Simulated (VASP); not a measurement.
# NdN (Fm-3m) in VASP: single point with r2SCAN+U

Aim: the single point of NdN with r2SCAN+U.

Program: VASP 6.6.1. These are calculated values, not measurements. Logs are shortened: lines on timing, memory, paths and dates and some standing lists are left out, and cuts for length are marked.

## Step 1: The cell of the first run

It takes space group Fm-3m (No. 225, cubic). The conventional cell has a = 5.132 Å, b = 5.132 Å, c = 5.132 Å, α = 90.00°, β = 90.00°, γ = 90.00°. Nd (site symmetry m-3m) has 6 N at 2.57 Å within 3.4 Å. N (site symmetry m-3m) has 6 Nd at 2.57 Å within 3.4 Å.

## Step 2: Single point, r2SCAN+U, collinear spin, ferromagnetic start

File POSCAR:

```
NdN
1.0
    0.0000000000      2.5660000000      2.5660000000
    2.5660000000      0.0000000000      2.5660000000
    2.5660000000      2.5660000000      0.0000000000
Nd N
1 1
Direct
    0.5000000000      0.5000000000      0.5000000000
    0.0000000000      0.0000000000      0.0000000000
```

File INCAR.step1:

```
SYSTEM = NdN
PREC = Accurate ; ENCUT = 800
ISMEAR = 1 ; SIGMA = 0.3
LREAL = .FALSE. ; LASPH = .TRUE.
NELM = 200 ; ISPIN = 2
MAGMOM = 3.9 0 ; LMAXMIX = 6
LDAU = .TRUE. ; LDAUTYPE = 1
LDAUL = 3 -1 ; LDAUU = 6.9 0
LDAUJ = 0.9 0 ; NBANDS = 20
GGA = PE ; ALGO = Normal
EDIFF = 1E-5 ; LWAVE = .TRUE.
LCHARG = .FALSE. ; GGA_COMPAT = .FALSE.
```

File INCAR.step2:

```
SYSTEM = NdN
PREC = Accurate ; ENCUT = 800
EDIFF = 1E-6 ; ISMEAR = 1
SIGMA = 0.3 ; LREAL = .FALSE.
LASPH = .TRUE. ; NELM = 200
ALGO = Normal ; ISIF = 2
LWAVE = .FALSE. ; LCHARG = .TRUE.
ISPIN = 2 ; MAGMOM = 3.9 0
LORBIT = 11 ; LMAXMIX = 6
LDAU = .TRUE. ; LDAUTYPE = 1
LDAUL = 3 -1 ; LDAUU = 6.9 0
LDAUJ = 0.9 0 ; LDAUPRINT = 1
METAGGA = R2SCAN ; LMIXTAU = .TRUE.
LELF = .TRUE. ; LVHAR = .TRUE.
NBANDS = 20 ; ISTART = 1
GGA_COMPAT = .FALSE.
```

File KPOINTS:

```
regular mesh
0
G
  7 7 7
  0 0 0
```

Potentials or basis: VASP PAW PBE potentials, release 64 (Nd, N).

Started as:

```bash
$ cat potpaw_PBE.64/Nd/POTCAR potpaw_PBE.64/N/POTCAR > POTCAR
$ cp INCAR.step1 INCAR
$ mpirun -np 1 vasp_std > vasp.out
$ cp INCAR.step2 INCAR
$ mpirun -np 1 vasp_std > vasp.out
```

OUTCAR:

```text
SYSTEM = NdN
   PREC = Accurate
   ENCUT = 800
   EDIFF = 1E-6
   ISMEAR = 1
   LREAL = .FALSE.
   LASPH = .TRUE.
   NELM = 200
   ISIF = 2
   ISPIN = 2
   LORBIT = 11
   METAGGA = R2SCAN
   ISTART = 1

 ion  position               nearest neighbor table
   1  0.500  0.500  0.500-   2 2.57   2 2.57   2 2.57   2 2.57   2 2.57   2 2.57
   2  0.000  0.000  0.000-   1 2.57   1 2.57   1 2.57   1 2.57   1 2.57   1 2.57

  LATTYP: Found a face centered cubic cell.
 ALAT       =     5.1320000000

  Lattice vectors:

 A1 = (   0.0000000000,   2.5660000000,   2.5660000000)
 A2 = (   2.5660000000,   0.0000000000,   2.5660000000)
 A3 = (   2.5660000000,   2.5660000000,   0.0000000000)

Analysis of symmetry for initial positions (statically):
=====================================================================
 Subroutine PRICEL returns:
 Original cell was already a primitive cell.

 Routine SETGRP: Setting up the symmetry group for a
 face centered cubic supercell.

 Subroutine GETGRP returns: Found 48 space group operations
 (whereof 48 operations were pure point group operations)
 out of a pool of 48 trial point group operations.

The static configuration has the point symmetry O_h .

Analysis of symmetry for dynamics (positions and initial velocities):
=====================================================================
 Subroutine PRICEL returns:
 Original cell was already a primitive cell.

 Routine SETGRP: Setting up the symmetry group for a
 face centered cubic supercell.

 Subroutine GETGRP returns: Found 48 space group operations
 (whereof 48 operations were pure point group operations)
 out of a pool of 48 trial point group operations.

The dynamic configuration has the point symmetry O_h .

Analysis of structural, dynamic, and magnetic symmetry:
=====================================================================
 Subroutine PRICEL returns:
 Original cell was already a primitive cell.

 Routine SETGRP: Setting up the symmetry group for a
 face centered cubic supercell.

 Subroutine GETGRP returns: Found 48 space group operations
 (whereof 48 operations were pure point group operations)
 out of a pool of 48 trial point group operations.

The overall configuration has the point symmetry O_h .

 Subroutine INISYM returns: Found 48 space group operations
 (whereof 48 operations are pure point group operations),
 and found     1 'primitive' translations

----------------------------------------------------------------------------------------

                                     Primitive cell

  volume of cell :      33.7909

  direct lattice vectors                    reciprocal lattice vectors
     0.000000000  2.566000000  2.566000000    -0.194855807  0.194855807  0.194855807
     2.566000000  0.000000000  2.566000000     0.194855807 -0.194855807  0.194855807
     2.566000000  2.566000000  0.000000000     0.194855807  0.194855807 -0.194855807

  length of vectors
[... 122 lines left out ...]
 onsite density matrix

spin component  1

  0.4886 -0.0000  0.3770  0.0000 -0.0000 -0.0000  0.0000
 -0.0000  0.9827 -0.0000  0.0000  0.0000 -0.0000  0.0000
  0.3770 -0.0000  0.2940  0.0000  0.0000  0.0000 -0.0000
  0.0000  0.0000  0.0000  0.7807 -0.0000  0.0000 -0.0000
 -0.0000  0.0000  0.0000 -0.0000  0.2940  0.0000 -0.3770
 -0.0000 -0.0000  0.0000  0.0000  0.0000  0.0019 -0.0000
  0.0000  0.0000 -0.0000 -0.0000 -0.3770 -0.0000  0.4886

spin component  2

  0.0049  0.0000  0.0020  0.0000 -0.0000  0.0000  0.0000
  0.0000  0.0001  0.0000 -0.0000 -0.0000 -0.0000  0.0000
  0.0020  0.0000  0.0039  0.0000  0.0000 -0.0000 -0.0000
  0.0000 -0.0000  0.0000  0.0065 -0.0000 -0.0000 -0.0000
 -0.0000 -0.0000  0.0000 -0.0000  0.0039  0.0000 -0.0020
  0.0000 -0.0000 -0.0000 -0.0000  0.0000  0.0024  0.0000
  0.0000  0.0000 -0.0000 -0.0000 -0.0020  0.0000  0.0049

 occupancies and eigenvectors

  o =  0.0001  v =  0.0000  0.0000  0.0000  0.0000  0.0000  0.0000  0.0000 -0.0000  1.0000  0.0000  0.0000  0.0000  0.0000  0.0000      0.0000  0.0000  0.0000  0.0000  0.0000  0.0000  0.0000  0.0000  0.0000  0.0000  0.0000  0.0000  0.0000  0.0000
  o =  0.0019  v =  0.0000 -0.0000  0.0000  0.0000  0.0480  0.9982  0.0372  0.0000  0.0000  0.0000  0.0000  0.0000  0.0000  0.0000      0.0000  0.0000  0.0000  0.0000  0.0000  0.0000  0.0000  0.0000  0.0000  0.0000  0.0000  0.0000  0.0000  0.0000
  o =  0.0019  v =  0.0000  0.0000 -0.0000 -0.0000  0.7891 -0.0607  0.6112  0.0000  0.0000  0.0000  0.0000  0.0000  0.0000  0.0000      0.0000  0.0000  0.0000  0.0000  0.0000  0.0000  0.0000  0.0000  0.0000  0.0000  0.0000  0.0000  0.0000  0.0000
  o =  0.0019  v =  0.6124  0.0000 -0.7906 -0.0000  0.0000  0.0000 -0.0000  0.0000  0.0000  0.0000  0.0000  0.0000  0.0000  0.0000      0.0000  0.0000  0.0000  0.0000  0.0000  0.0000  0.0000  0.0000  0.0000  0.0000  0.0000  0.0000  0.0000  0.0000
  o =  0.0024  v =  0.0000  0.0000  0.0000  0.0000  0.0000  0.0000  0.0000  0.0003 -0.0000 -0.0004  0.0000  0.7905 -0.0172  0.6123      0.0000  0.0000  0.0000  0.0000  0.0000  0.0000  0.0000  0.0000  0.0000  0.0000  0.0000  0.0000  0.0000  0.0000
  o =  0.0024  v =  0.0000  0.0000  0.0000  0.0000  0.0000  0.0000  0.0000  0.0026  0.0000 -0.0034 -0.0000 -0.0136 -0.9998 -0.0105      0.0000  0.0000  0.0000  0.0000  0.0000  0.0000  0.0000  0.0000  0.0000  0.0000  0.0000  0.0000  0.0000  0.0000
  o =  0.0024  v =  0.0000  0.0000  0.0000  0.0000  0.0000  0.0000  0.0000 -0.6124 -0.0000  0.7906 -0.0000  0.0004 -0.0043  0.0003      0.0000  0.0000  0.0000  0.0000  0.0000  0.0000  0.0000  0.0000  0.0000  0.0000  0.0000  0.0000  0.0000  0.0000
  o =  0.0065  v =  0.0000  0.0000  0.0000  0.0000  0.0000  0.0000  0.0000 -0.7905 -0.0000 -0.6123  0.0143  0.0041 -0.0000 -0.0053      0.0000  0.0000  0.0000  0.0000  0.0000  0.0000  0.0000  0.0000  0.0000  0.0000  0.0000  0.0000  0.0000  0.0000
  o =  0.0065  v =  0.0000  0.0000  0.0000  0.0000  0.0000  0.0000  0.0000  0.0055 -0.0000  0.0043  0.0222  0.6122 -0.0000 -0.7904      0.0000  0.0000  0.0000  0.0000  0.0000  0.0000  0.0000  0.0000  0.0000  0.0000  0.0000  0.0000  0.0000  0.0000
  o =  0.0065  v =  0.0000  0.0000  0.0000  0.0000  0.0000  0.0000  0.0000  0.0112 -0.0000  0.0086  0.9997 -0.0137 -0.0000  0.0176      0.0000  0.0000  0.0000  0.0000  0.0000  0.0000  0.0000  0.0000  0.0000  0.0000  0.0000  0.0000  0.0000  0.0000
  o =  0.7807  v =  0.0000  0.0000 -0.0000  0.9963 -0.0528 -0.0000  0.0682  0.0000  0.0000  0.0000  0.0000  0.0000  0.0000  0.0000      0.0000  0.0000  0.0000  0.0000  0.0000  0.0000  0.0000  0.0000  0.0000  0.0000  0.0000  0.0000  0.0000  0.0000
  o =  0.7807  v =  0.0000  0.0000  0.0000  0.0862  0.6101  0.0000 -0.7876  0.0000  0.0000  0.0000  0.0000  0.0000  0.0000  0.0000      0.0000  0.0000  0.0000  0.0000  0.0000  0.0000  0.0000  0.0000  0.0000  0.0000  0.0000  0.0000  0.0000  0.0000
  o =  0.7807  v = -0.7906  0.0000 -0.6124 -0.0000  0.0000  0.0000 -0.0000  0.0000  0.0000  0.0000  0.0000  0.0000  0.0000  0.0000      0.0000  0.0000  0.0000  0.0000  0.0000  0.0000  0.0000  0.0000  0.0000  0.0000  0.0000  0.0000  0.0000  0.0000
  o =  0.9827  v =  0.0000 -1.0000  0.0000  0.0000  0.0000 -0.0000 -0.0000  0.0000  0.0000  0.0000  0.0000  0.0000  0.0000  0.0000      0.0000  0.0000  0.0000  0.0000  0.0000  0.0000  0.0000  0.0000  0.0000  0.0000  0.0000  0.0000  0.0000  0.0000

 number of electron      18.9999998 magnetization       2.9967318

 Free energy of the ion-electron system (eV)
  ---------------------------------------------------
  ext. energy  EPLUGINS =         0.00000000
  ---------------------------------------------------
  free energy    TOTEN  =       -43.82718567 eV

  energy without entropy =      -43.82330085  energy(sigma->0) =      -43.82589073

 E-fermi :   4.8412     XC(G=0): -11.7668

 val. band max:        4.8380984365   @ k =  -0.4286   0.4286   0.1429
 cond. band min:       4.8520214062   @ k =  -0.4286   0.4286   0.1429
 fundamental gap:      0.0139229697
 Fermi energy:         4.8412051677

 spin component 1

 k-point     1 :       0.0000    0.0000    0.0000
  band No.  band energies     occupation
      1     -31.7481      1.00000
      2     -11.9637      1.00000
      3     -11.9622      1.00000
      4     -11.9622      1.00000
      5      -7.9484      1.00000
      6       1.5269      1.00000
[... 436 lines left out ...]
      6       1.7905      1.00000
[... 12 lines left out ...]
     19      13.3959      0.00000
     20      14.9268      0.00000
 Fermi energy:         4.8412051677

 spin component 2

 k-point     1 :       0.0000    0.0000    0.0000
  band No.  band energies     occupation
      1     -30.0538      1.00000
      2     -10.6595      1.00000
      3     -10.6595      1.00000
      4     -10.6593      1.00000
      5      -8.6063      1.00000
      6       4.2606      1.00980
[... 449 lines left out ...]
     19      14.3253      0.00000
     20      15.6858      0.00000

------------------------ aborting loop because EDIFF is reached ----------------------------------------

  FORCE on cell =-STRESS in cart. coord.  units (eV):
  Direction    XX          YY          ZZ          XY          YZ          ZX
  --------------------------------------------------------------------------------------
  -------------------------------------------------------------------------------------
  Total        1.1324609      1.1324609      1.1324609     -0.0000000      0.0000000     -0.0000000
  in kB       53.6949990     53.6949990     53.6949990     -0.0000000      0.0000000     -0.0000000
  external PRESSURE =      53.6949990 kB  Pullay stress =       0.0000000 kB

 VOLUME and BASIS-vectors are now :
 -----------------------------------------------------------------------------
  energy-cutoff  :      800.00
  volume of cell :       33.79
      direct lattice vectors                 reciprocal lattice vectors
     0.000000000  2.566000000  2.566000000    -0.194855807  0.194855807  0.194855807
     2.566000000  0.000000000  2.566000000     0.194855807 -0.194855807  0.194855807
     2.566000000  2.566000000  0.000000000     0.194855807  0.194855807 -0.194855807

 POSITION                                       TOTAL-FORCE (eV/Angst)
 -----------------------------------------------------------------------------------
      2.56600      2.56600      2.56600         0.000000      0.000000      0.000000
      0.00000      0.00000      0.00000        -0.000000     -0.000000     -0.000000
 -----------------------------------------------------------------------------------
    total drift:                                0.000000      0.000000      0.000000

  FREE ENERGIE OF THE ION-ELECTRON SYSTEM (eV)
  ---------------------------------------------------
  free  energy   TOTEN  =       -43.8271856729 eV

  energy  without entropy=      -43.8233008479  energy(sigma->0) =      -43.82589073

 total charge

# of ion       s       p       d       f       tot
--------------------------------------------------
    1        2.015   5.442   0.450   3.350  11.256
    2        1.268   2.355   0.000   0.000   3.623
--------------------------------------------------
tot          3.282   7.797   0.450   3.350  14.879

 magnetization (x)

# of ion       s       p       d       f       tot
--------------------------------------------------
    1       -0.022  -0.249   0.049   3.298   3.077
    2       -0.018  -0.335   0.000   0.000  -0.354
--------------------------------------------------
tot         -0.040  -0.585   0.049   3.298   2.723
```

Run time: 8.1 min. Hardware: 1 thread of Intel Xeon Platinum 8559C (Emerald Rapids), shared host; peak memory 0.28 GiB.

What came out:

```
Free energy                                           : -43.8272 eV
Pressure                                              : 5.4 GPa
Band gap on the k mesh                                : zero (filled and empty bands overlap)
Net moment                                            : 3.00 μB per cell
Site moments                                          : Nd +3.08; N -0.35 μB
Valence electrons inside the program's atomic spheres : Nd 11.26; N 3.62
```

Levels at points of the mesh, in eV from the Fermi level:
Spin up:
```tsv
k point	band 6	band 7	band 8	band 9	band 10	band 11	band 12	band 13	band 14	band 15
(0.00, 0.00, 0.00)	-3.31	-1.52	-1.52	-1.52	1.67	1.67	1.67	3.50	3.50	3.50
```
Spin down:
```tsv
k point	band 4	band 5	band 6	band 7	band 8	band 9	band 10	band 11	band 12	band 13
(0.00, 0.00, 0.00)	-15.50	-13.45	-0.58	-0.58	-0.58	3.99	3.99	3.99	4.85	6.46
```

Eigenvalues of the final occupation matrices:
| site | spin | trace | eigenvalues |
| --- | --- | --- | --- |
| site 1 f | 1 | 3.33 | 0.00 0.00 0.00 0.78 0.78 0.78 0.98 |
| site 1 f | 2 | 0.03 | 0.00 0.00 0.00 0.00 0.01 0.01 0.01 |

Caveat: the magnetic or orbital state may not be the lowest; the cell stands under pressure; so wide a smearing shifts energies and pressures; the PAW data sets were made with another functional, which shifts forces and pressure a little; spin-orbit coupling is left out, which moves the levels of the heavy elements. The state reached can hang on the start; a lower one may exist.
